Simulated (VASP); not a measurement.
**Relaxed cell of CsI: a test of cutoff and mesh**

Aim: test the relaxed volume of CsI against cutoff and mesh. The starting structure is a measured crystal structure from the Crystallography Open Database.

Method: Kohn-Sham DFT with plane waves and PAW; PBEsol, in VASP 6.6.1.

## 1. Set-up

Symmetry: Pm-3m, No. 221, cubic system. The conventional cell has a = 4.567 Å, b = 4.567 Å, c = 4.567 Å, α = 90.00°, β = 90.00°, γ = 90.00°. Cs has 8 I at 3.95 Å nearest. Nearest to I lie 8 Cs at 3.95 Å. Farther neighbours and most contacts between anions are not listed.

As a file:

```cif
data_structure
_symmetry_space_group_name_H-M 'Pm-3m'
_symmetry_Int_Tables_number 221
_cell_length_a 4.5667
_cell_length_b 4.5667
_cell_length_c 4.5667
_cell_angle_alpha 90.000
_cell_angle_beta 90.000
_cell_angle_gamma 90.000
_cell_volume 95.24
loop_
_atom_site_label
_atom_site_type_symbol
_atom_site_symmetry_multiplicity
_atom_site_Wyckoff_symbol
_atom_site_fract_x
_atom_site_fract_y
_atom_site_fract_z
_atom_site_occupancy
Cs1 Cs 1 a 0.00000 0.00000 0.00000 1
I1 I 1 b 0.50000 0.50000 0.50000 1
```

## 2. Reference relaxation

This run starts from the cell of an earlier relaxation, which isn't shown; the restart sets up the plane waves anew.

File INCAR:

```
SYSTEM = CsI
PREC = Accurate
ENCUT = 450
EDIFF = 1E-06
NELM = 100
ISMEAR = 0
SIGMA = 0.03
LREAL = .FALSE.
ALGO = Normal
GGA = PS
NBANDS = 14
LORBIT = 11
LWAVE = .FALSE.
LCHARG = .FALSE.
KPAR = 2
IBRION = 2
NSW = 50
ISIF = 3
EDIFFG = -0.01
```

File POSCAR:

```
CsI
1.0
    4.5142836982      0.0000000000      0.0000000000
    0.0000000000      4.5142836982      0.0000000000
    0.0000000000      0.0000000000      4.5142836982
Cs I
1 1
Direct
    0.0000000000      0.0000000000      0.0000000000
    0.5000000000      0.5000000000      0.5000000000
```

File KPOINTS:

```
Automatic mesh
0
Gamma
6 6 6
0 0 0
```

Potentials, in the order of the species: Cs_sv and I (PBE family, release 64).

Launch:

```bash
$ mpirun -np 2 vasp_std
```

The log of the run:

```text
[banner, memory and clock lines left out]
running    2 mpi-ranks, on    1 nodes
 distrk:  each k-point on    1 cores,    2 groups
 distr:  one band on    1 cores,    1 groups

 POSCAR found type information on POSCAR CsI
 POSCAR found :  2 types and       2 ions
|                                                                             |
|               ----> ADVICE to this user running VASP <----                  |
|                                                                             |
|     You enforced a specific xc type in the INCAR file but a different       |
|     [... a line on the potential file left out ...]
|     I HOPE YOU KNOW WHAT YOU ARE DOING!                                     |
|                                                                             |

 LDA part: xc-table for (Slater+PW92), standard interpolation
 POSCAR, INCAR and KPOINTS ok, starting setup
 FFT: planning ... GRIDC
 FFT: planning ... GRID_SOFT
 FFT: planning ... GRID
 WAVECAR not read
 entering main loop
       N       E                     dE             d eps       ncg     rms          rms(c)
DAV:   1     0.808199935737E+02    0.80820E+02   -0.55285E+03   560   0.834E+02
DAV:   2     0.796168961663E+00   -0.80024E+02   -0.73531E+02   800   0.139E+02
DAV:   3    -0.582114632069E+01   -0.66173E+01   -0.65989E+01   734   0.457E+01
DAV:   4    -0.590448374426E+01   -0.83337E-01   -0.83330E-01   710   0.636E+00
DAV:   5    -0.590539145313E+01   -0.90771E-03   -0.90770E-03   740   0.617E-01    0.141E+00
DAV:   6    -0.579629775359E+01    0.10909E+00   -0.90563E-02   668   0.160E+00    0.949E-01
DAV:   7    -0.577261078331E+01    0.23687E-01   -0.83862E-02   674   0.149E+00    0.497E-01
DAV:   8    -0.577484381339E+01   -0.22330E-02   -0.99822E-03   608   0.556E-01    0.731E-02
DAV:   9    -0.577472078063E+01    0.12303E-03   -0.48891E-04   728   0.131E-01    0.458E-02
DAV:  10    -0.577477113229E+01   -0.50352E-04   -0.17101E-04   614   0.647E-02    0.345E-02
DAV:  11    -0.577476396264E+01    0.71696E-05   -0.42965E-05   698   0.313E-02    0.765E-03
DAV:  12    -0.577476402266E+01   -0.60019E-07   -0.35897E-06   638   0.124E-02
   1 F= -.57747640E+01 E0= -.57747640E+01  d E =-.577476E+01
 curvature:   0.00 expect dE= 0.000E+00 dE for cont linesearch  0.000E+00
 trial: gam= 0.00000 g(F)=  0.000E+00 g(S)=  0.396E-06 ort = 0.000E+00 (trialstep = 0.100E+01)
 search vector abs. value=  0.396E-06
 reached required accuracy - stopping structural energy minimisation
```

The job ended after 9.4 s (2 MPI ranks of Intel Xeon Platinum 8488C (Sapphire Rapids), shared host; peak memory 0.34 GiB).

Lines that name or quote the potential files are left out of all logs, and their timing lines are given in words.

OUTCAR, selected parts (step 2):

```text
ion  position               nearest neighbor table
   1  0.000  0.000  0.000-
   2  0.500  0.500  0.500-

  LATTYP: Found a simple cubic cell.
 ALAT       =     4.5142836982

 Subroutine GETGRP returns: Found 48 space group operations
 (whereof 48 operations were pure point group operations)

The static configuration has the point symmetry O_h .

 Found     20 irreducible k-points:

   k-points           NKPTS =     20   k-points in BZ     NKDIM =     20   number of bands    NBANDS=     14

   dimension x,y,z NGX =    32 NGY =   32 NGZ =   32
   dimension x,y,z NGXF=    64 NGYF=   64 NGZF=   64

   ENCUT  =  450.0 eV  33.07 Ry    5.75 a.u.   7.81  7.81  7.81*2*pi/ulx,y,z

   NELECT =      16.0000    total number of electrons

 k-points in reciprocal lattice and weights: Automatic mesh
   0.00000000  0.00000000  0.00000000       0.005
   0.16666667  0.00000000  0.00000000       0.028
   0.33333333  0.00000000  0.00000000       0.028
   0.50000000  0.00000000  0.00000000       0.014
   0.16666667  0.16666667  0.00000000       0.056
   0.33333333  0.16666667  0.00000000       0.111
   0.50000000  0.16666667  0.00000000       0.056
   0.33333333  0.33333333  0.00000000       0.056
   0.50000000  0.33333333  0.00000000       0.056
[...]
0.50000000  0.50000000  0.33333333       0.028
   0.50000000  0.50000000  0.50000000       0.005

 average (electrostatic) potential at core
       1 -48.8229       2 -92.8576

 E-fermi :   1.0697

 k-point     1 :       0.0000    0.0000    0.0000
  band No.  band energies     occupation
    ...
      4      -6.0905      2.00000
      5      -6.0905      2.00000
      6       0.8235      2.00000
      7       0.8235      2.00000
      8       0.8235      2.00000
      9       4.7228      0.00000
     10       4.9274      0.00000
     11       4.9274      0.00000
     12       8.7235      0.00000
     13       8.7235      0.00000
    ...

 k-point     2 :       0.1667    0.0000    0.0000
  band No.  band energies     occupation
    ...
      4      -6.0719      2.00000
      5      -6.0719      2.00000
      6       0.3035      2.00000
      7       0.7784      2.00000
      8       0.7784      2.00000
      9       5.1004      0.00000
     10       5.3009      0.00000
     11       5.6150      0.00000
     12       8.6325      0.00000
     13       8.6325      0.00000
    ...

 k-point     3 :       0.3333    0.0000    0.0000
  band No.  band energies     occupation
    ...
      4      -6.0339      2.00000
      5      -6.0339      2.00000
      6      -0.4652      2.00000
      7       0.6851      2.00000
      8       0.6851      2.00000
      9       5.5794      0.00000
     10       6.5113      0.00000
     11       7.0110      0.00000
     12       8.3715      0.00000
     13       8.6687      0.00000
    ...

  Total       -0.0023380     -0.0023380     -0.0023380      0.0000000      0.0000000     -0.0000000
  in kB       -0.0407185     -0.0407185     -0.0407185      0.0000000      0.0000000     -0.0000000
  external PRESSURE =      -0.0407185 kB  Pullay stress =       0.0000000 kB

  energy-cutoff  :      450.00
  volume of cell :       92.00
      direct lattice vectors                 reciprocal lattice vectors
     4.514283698  0.000000000  0.000000000     0.221519086  0.000000000  0.000000000
     0.000000000  4.514283698  0.000000000     0.000000000  0.221519086  0.000000000
     0.000000000  0.000000000  4.514283698     0.000000000  0.000000000  0.221519086

 POSITION                                       TOTAL-FORCE (eV/Angst)
 -----------------------------------------------------------------------------------
      0.00000      0.00000      0.00000         0.000000      0.000000      0.000000
      2.25714      2.25714      2.25714         0.000000      0.000000      0.000000
 -----------------------------------------------------------------------------------
    total drift:                                0.000000      0.000000     -0.000000

  FREE ENERGIE OF THE ION-ELECTRON SYSTEM (eV)
  ---------------------------------------------------
  free  energy   TOTEN  =        -5.7747640227 eV

  energy  without entropy=       -5.7747640227  energy(sigma->0) =       -5.77476402

 reached required accuracy - stopping structural energy minimisation

 total charge
# of ion       s       p       d       tot
------------------------------------------
    1        1.849   4.686   0.033   6.568
    2        1.495   2.824   0.002   4.321
--------------------------------------------------
tot          3.344   7.511   0.035  10.890

[... 3 further parts left out ...]
```

CONTCAR:

```
CsI
   1.00000000000000
     4.5142836981999999    0.0000000000000000    0.0000000000000000
     0.0000000000000000    4.5142836981999999    0.0000000000000000
     0.0000000000000000    0.0000000000000000    4.5142836981999999
  Cs              I
     1     1
Direct
     0.0000000000000000    0.0000000000000000    0.0000000000000000
     0.5000000000000000    0.5000000000000000    0.5000000000000000
```

The PAW data sets were made with PBE, which is usual practice but a small mismatch for other functionals. The run keeps the 48 symmetry operations of its start, so it cannot find a distortion of lower symmetry.

The reference relaxation ends at 45.998 Å³ an atom.

## 3. Relaxation with a cutoff of 220 eV

Against step 2 the input has ENCUT = 220. This run starts from the cell of an earlier relaxation, which isn't shown; the restart sets up the plane waves anew.

INCAR, as its differences from that of step 2:

```diff
@@ -2,3 +2,3 @@
 PREC = Accurate
-ENCUT = 450
+ENCUT = 220
 EDIFF = 1E-06
```

File POSCAR:

```
CsI
1.0
    4.5084932078      0.0000000000      0.0000000000
    0.0000000000      4.5084932078      0.0000000000
    0.0000000000      0.0000000000      4.5084932078
Cs I
1 1
Direct
    0.0000000000      0.0000000000      0.0000000000
    0.5000000000      0.5000000000      0.5000000000
```

KPOINTS is that of step 2.

Launch:

```bash
$ mpirun -np 2 vasp_std
```

The log of the run:

```text
[banner, memory and clock lines left out]
running    2 mpi-ranks, on    1 nodes
[...]
[... a notice as in an earlier step ...]

 LDA part: xc-table for (Slater+PW92), standard interpolation
 POSCAR, INCAR and KPOINTS ok, starting setup
[...]
entering main loop
       N       E                     dE             d eps       ncg     rms          rms(c)
DAV:   1     0.590105285102E+02    0.59011E+02   -0.38540E+03   560   0.495E+02
DAV:   2    -0.172754913427E+01   -0.60738E+02   -0.56988E+02   808   0.117E+02
DAV:   3    -0.586186184395E+01   -0.41343E+01   -0.41245E+01   728   0.339E+01
DAV:   4    -0.590410610579E+01   -0.42244E-01   -0.42240E-01   690   0.428E+00
[...]
DAV:  10    -0.577505536897E+01   -0.50762E-04   -0.18075E-04   614   0.634E-02    0.356E-02
DAV:  11    -0.577504780489E+01    0.75641E-05   -0.43956E-05   674   0.313E-02    0.605E-03
DAV:  12    -0.577504797160E+01   -0.16672E-06   -0.31313E-06   624   0.113E-02
   1 F= -.57750480E+01 E0= -.57750480E+01  d E =-.577505E+01
[... from here on, the cycles between the ionic steps are left out ...]
   2 F= -.57751115E+01 E0= -.57751115E+01  d E =-.635236E-04
   3 F= -.57750837E+01 E0= -.57750837E+01  d E =-.357686E-04
   4 F= -.57751373E+01 E0= -.57751373E+01  d E =-.893628E-04
[...]
reached required accuracy - stopping structural energy minimisation
```

Run time: 6.2 s. Hardware: 2 MPI ranks; peak memory 0.25 GiB; 8.6 s of CPU time.

Parts of OUTCAR (step 3):

```text
  Total        0.0052556      0.0052556      0.0052556      0.0000000      0.0000000     -0.0000000
  in kB        0.0923328      0.0923328      0.0923328      0.0000000      0.0000000     -0.0000000
  external PRESSURE =       0.0923328 kB  Pullay stress =       0.0000000 kB

 POSITION                                       TOTAL-FORCE (eV/Angst)
 -----------------------------------------------------------------------------------
      0.00000      0.00000      0.00000         0.000000      0.000000      0.000000
      2.25059      2.25059      2.25059        -0.000000     -0.000000      0.000000
 -----------------------------------------------------------------------------------
    total drift:                               -0.000000     -0.000000     -0.000000

  FREE ENERGIE OF THE ION-ELECTRON SYSTEM (eV)
  ---------------------------------------------------
  free  energy   TOTEN  =        -5.7751373345 eV

  energy  without entropy=       -5.7751373345  energy(sigma->0) =       -5.77513733

[... 2 parts as in an earlier step ...]

[... 2 further parts left out ...]
[key lines of the parts left out:]
E-fermi :   1.1662
```

With a cutoff of 220 eV the cell ends at 45.598 Å³ an atom, -0.87 % from the reference.

## 4. Relaxation with a 3×3×3 mesh

Against step 2 the input has a 3×3×3 mesh.

INCAR, as its differences from that of step 3:

```diff
@@ -2,3 +2,3 @@
 PREC = Accurate
-ENCUT = 220
+ENCUT = 450
 EDIFF = 1E-06
```

File POSCAR:

```
CsI
1.0
    4.5667000000      0.0000000000      0.0000000000
    0.0000000000      4.5667000000      0.0000000000
    0.0000000000      0.0000000000      4.5667000000
Cs I
1 1
Direct
    0.0000000000      0.0000000000      0.0000000000
    0.5000000000      0.5000000000      0.5000000000
```

File KPOINTS:

```
Automatic mesh
0
Gamma
3 3 3
0 0 0
```

Launch:

```bash
$ mpirun -np 2 vasp_std
```

The log of the run:

```text
[... set-up lines as in an earlier step ...]
 entering main loop
       N       E                     dE             d eps       ncg     rms          rms(c)
DAV:   1     0.820193623452E+02    0.82019E+02   -0.55094E+03   112   0.826E+02
DAV:   2     0.119730510431E+01   -0.80822E+02   -0.74018E+02   150   0.139E+02
DAV:   3    -0.579374439944E+01   -0.69910E+01   -0.69790E+01   160   0.469E+01
DAV:   4    -0.589066466113E+01   -0.96920E-01   -0.96915E-01   148   0.666E+00
[...]
DAV:  10    -0.574939959974E+01   -0.51953E-04   -0.17299E-04   124   0.628E-02    0.351E-02
DAV:  11    -0.574939756172E+01    0.20380E-05   -0.31080E-05   124   0.271E-02    0.792E-03
DAV:  12    -0.574939830290E+01   -0.74117E-06   -0.24981E-06   122   0.100E-02
   1 F= -.57493983E+01 E0= -.57493983E+01  d E =-.574940E+01
[...]
N       E                     dE             d eps       ncg     rms          rms(c)
DAV:   1    -0.576674540237E+01   -0.17348E-01   -0.26732E-01   118   0.267E+00    0.550E-01
[...]
DAV:   7    -0.575126245840E+01   -0.17128E-05   -0.32574E-06   136   0.106E-02    0.147E-01
DAV:   8    -0.575126163979E+01    0.81861E-06   -0.57508E-06   130   0.137E-02
   2 F= -.57512616E+01 E0= -.57512616E+01  d E =-.186334E-02
 trial-energy change:   -0.001863  1 .order   -0.001832   -0.002409   -0.001255
 step:   1.8368(harm=  2.0866)  dis= 0.00000  next Energy=    -5.751805 (dE=-0.241E-02)
[...]
N       E                     dE             d eps       ncg     rms          rms(c)
DAV:   1    -0.576277920465E+01   -0.11517E-01   -0.18795E-01   118   0.224E+00    0.468E-01
DAV:   2    -0.575428180676E+01    0.84974E-02   -0.10440E-02   112   0.540E-01    0.211E-01
DAV:   3    -0.575190375603E+01    0.23781E-02   -0.71811E-03   112   0.423E-01    0.110E-01
DAV:   4    -0.575190184643E+01    0.19096E-05   -0.84261E-05   124   0.552E-02    0.109E-01
DAV:   5    -0.575189470047E+01    0.71460E-05   -0.55645E-05   130   0.401E-02    0.416E-02
DAV:   6    -0.575189156491E+01    0.31356E-05   -0.13230E-05   112   0.186E-02    0.330E-02
DAV:   7    -0.575189174833E+01   -0.18342E-06   -0.13608E-06    96   0.699E-03
   3 F= -.57518917E+01 E0= -.57518917E+01  d E =-.249345E-02
[...]
reached required accuracy - stopping structural energy minimisation
```

The job ended after 8.2 s (2 MPI ranks; peak memory 0.33 GiB; 13 s of CPU time).

Parts of OUTCAR (step 4):

```text
  Total       -0.0137231     -0.0137231     -0.0137231      0.0000000     -0.0000000      0.0000000
  in kB       -0.2365549     -0.2365549     -0.2365549      0.0000000     -0.0000000      0.0000000
  external PRESSURE =      -0.2365549 kB  Pullay stress =       0.0000000 kB

 POSITION                                       TOTAL-FORCE (eV/Angst)
 -----------------------------------------------------------------------------------
      0.00000      0.00000      0.00000        -0.000000     -0.000000      0.000000
      2.26489      2.26489      2.26489         0.000000      0.000000      0.000000
 -----------------------------------------------------------------------------------
    total drift:                                0.000000      0.000000     -0.000000

  FREE ENERGIE OF THE ION-ELECTRON SYSTEM (eV)
  ---------------------------------------------------
  free  energy   TOTEN  =        -5.7518917483 eV

  energy  without entropy=       -5.7518917483  energy(sigma->0) =       -5.75189175

[... 1 part as in an earlier step ...]

[... 3 further parts left out ...]
[key lines of the parts left out:]
E-fermi :   0.9224
```

With a 3×3×3 mesh the cell ends at 46.473 Å³ an atom, +1.03 % from the reference.

## 5. Relaxation with a cutoff of 370 eV

Against step 2 the input has ENCUT = 370. This run starts from the cell of an earlier relaxation, which isn't shown; the restart sets up the plane waves anew.

INCAR, as its differences from that of step 4:

```diff
@@ -2,3 +2,3 @@
 PREC = Accurate
-ENCUT = 450
+ENCUT = 370
 EDIFF = 1E-06
```

File POSCAR:

```
CsI
1.0
    4.5120275172      0.0000000000      0.0000000000
    0.0000000000      4.5120275172      0.0000000000
    0.0000000000      0.0000000000      4.5120275172
Cs I
1 1
Direct
    0.0000000000      0.0000000000      0.0000000000
    0.5000000000      0.5000000000      0.5000000000
```

File KPOINTS:

```
Automatic mesh
0
Gamma
6 6 6
0 0 0
```

Launch:

```bash
$ mpirun -np 2 vasp_std
```

The log of the run:

```text
[... set-up lines as in an earlier step ...]
 entering main loop
       N       E                     dE             d eps       ncg     rms          rms(c)
DAV:   1     0.737346888743E+02    0.73735E+02   -0.50634E+03   560   0.727E+02
DAV:   2    -0.146164785541E-01   -0.73749E+02   -0.68830E+02   832   0.131E+02
DAV:   3    -0.583349181991E+01   -0.58189E+01   -0.58032E+01   752   0.408E+01
DAV:   4    -0.590463224614E+01   -0.71140E-01   -0.71136E-01   688   0.576E+00
[...]
DAV:  10    -0.577491734004E+01   -0.51108E-04   -0.18208E-04   632   0.659E-02    0.356E-02
DAV:  11    -0.577491025496E+01    0.70851E-05   -0.40733E-05   668   0.304E-02    0.817E-03
DAV:  12    -0.577491047006E+01   -0.21510E-06   -0.33606E-06   600   0.120E-02
   1 F= -.57749105E+01 E0= -.57749105E+01  d E =-.577491E+01
[...]
reached required accuracy - stopping structural energy minimisation
```

It took 7.2 s on 2 MPI ranks; peak memory 0.29 GiB.

OUTCAR, selected parts (step 5):

```text
  Total       -0.0024161     -0.0024161     -0.0024161      0.0000000     -0.0000000     -0.0000000
  in kB       -0.0421419     -0.0421419     -0.0421419      0.0000000     -0.0000000     -0.0000000
  external PRESSURE =      -0.0421419 kB  Pullay stress =       0.0000000 kB

 POSITION                                       TOTAL-FORCE (eV/Angst)
 -----------------------------------------------------------------------------------
      0.00000      0.00000      0.00000         0.000000      0.000000      0.000000
      2.25601      2.25601      2.25601         0.000000      0.000000      0.000000
 -----------------------------------------------------------------------------------
    total drift:                               -0.000000      0.000000      0.000000

  FREE ENERGIE OF THE ION-ELECTRON SYSTEM (eV)
  ---------------------------------------------------
  free  energy   TOTEN  =        -5.7749104701 eV

  energy  without entropy=       -5.7749104701  energy(sigma->0) =       -5.77491047

[... 2 parts as in an earlier step ...]

[... 2 further parts left out ...]
[key lines of the parts left out:]
E-fermi :   1.0859
```

With a cutoff of 370 eV the cell ends at 45.929 Å³ an atom, -0.15 % from the reference.

## 6. The runs compared

```
               run  volume (Å³/atom)  change (%)  pressure left (GPa)  core minutes
         reference            45.998           -                  0.0          0.92
a cutoff of 220 eV            45.598       -0.87                 0.01         0.533
      a 3×3×3 mesh            46.473        1.03                -0.02         0.273
a cutoff of 370 eV            45.929       -0.15                  0.0         0.827
```

Core minutes are wall time times ranks, summed over the relaxations behind a row (those for a bulk modulus apart), on shared hosts.

## 7. What came out

* volume of the reference: 46.00 Å³/atom
* volume against the reference, a cutoff of 220 eV: -0.87 %
* volume against the reference, a 3×3×3 mesh: +1.03 %
* volume against the reference, a cutoff of 370 eV: -0.15 %

The volume moves most with a 3×3×3 mesh: +1.03 % against the reference (450 eV, 6×6×6 mesh). No finer setting was run, so this doesn't show that the reference is converged. The relaxations stop with up to 0.02 GPa left, which at a bulk modulus of 50 GPa, to name a scale, is 0.05 % of the volume. That understates it: a restart alone still moved the volume by up to 0.5 %. A cell that shrinks at the lower cutoff is the usual mark of Pulay stress, the error that a plane-wave basis makes when it is kept while the volume changes. Further runs on this material are not shown.

[Lines on the potential files, build, host, timing and source positions are cut from VASP's logs without a mark.]

[Logs are printed without paths, hosts, clocks, repeated set-up lines and the standing remarks that a program may print on its own settings, such as how far it seeks lower states.]

[Hosts, paths, dates, database ids (printed as entryN), source tags and the programs' standing remarks are cut or masked in the printed files.]
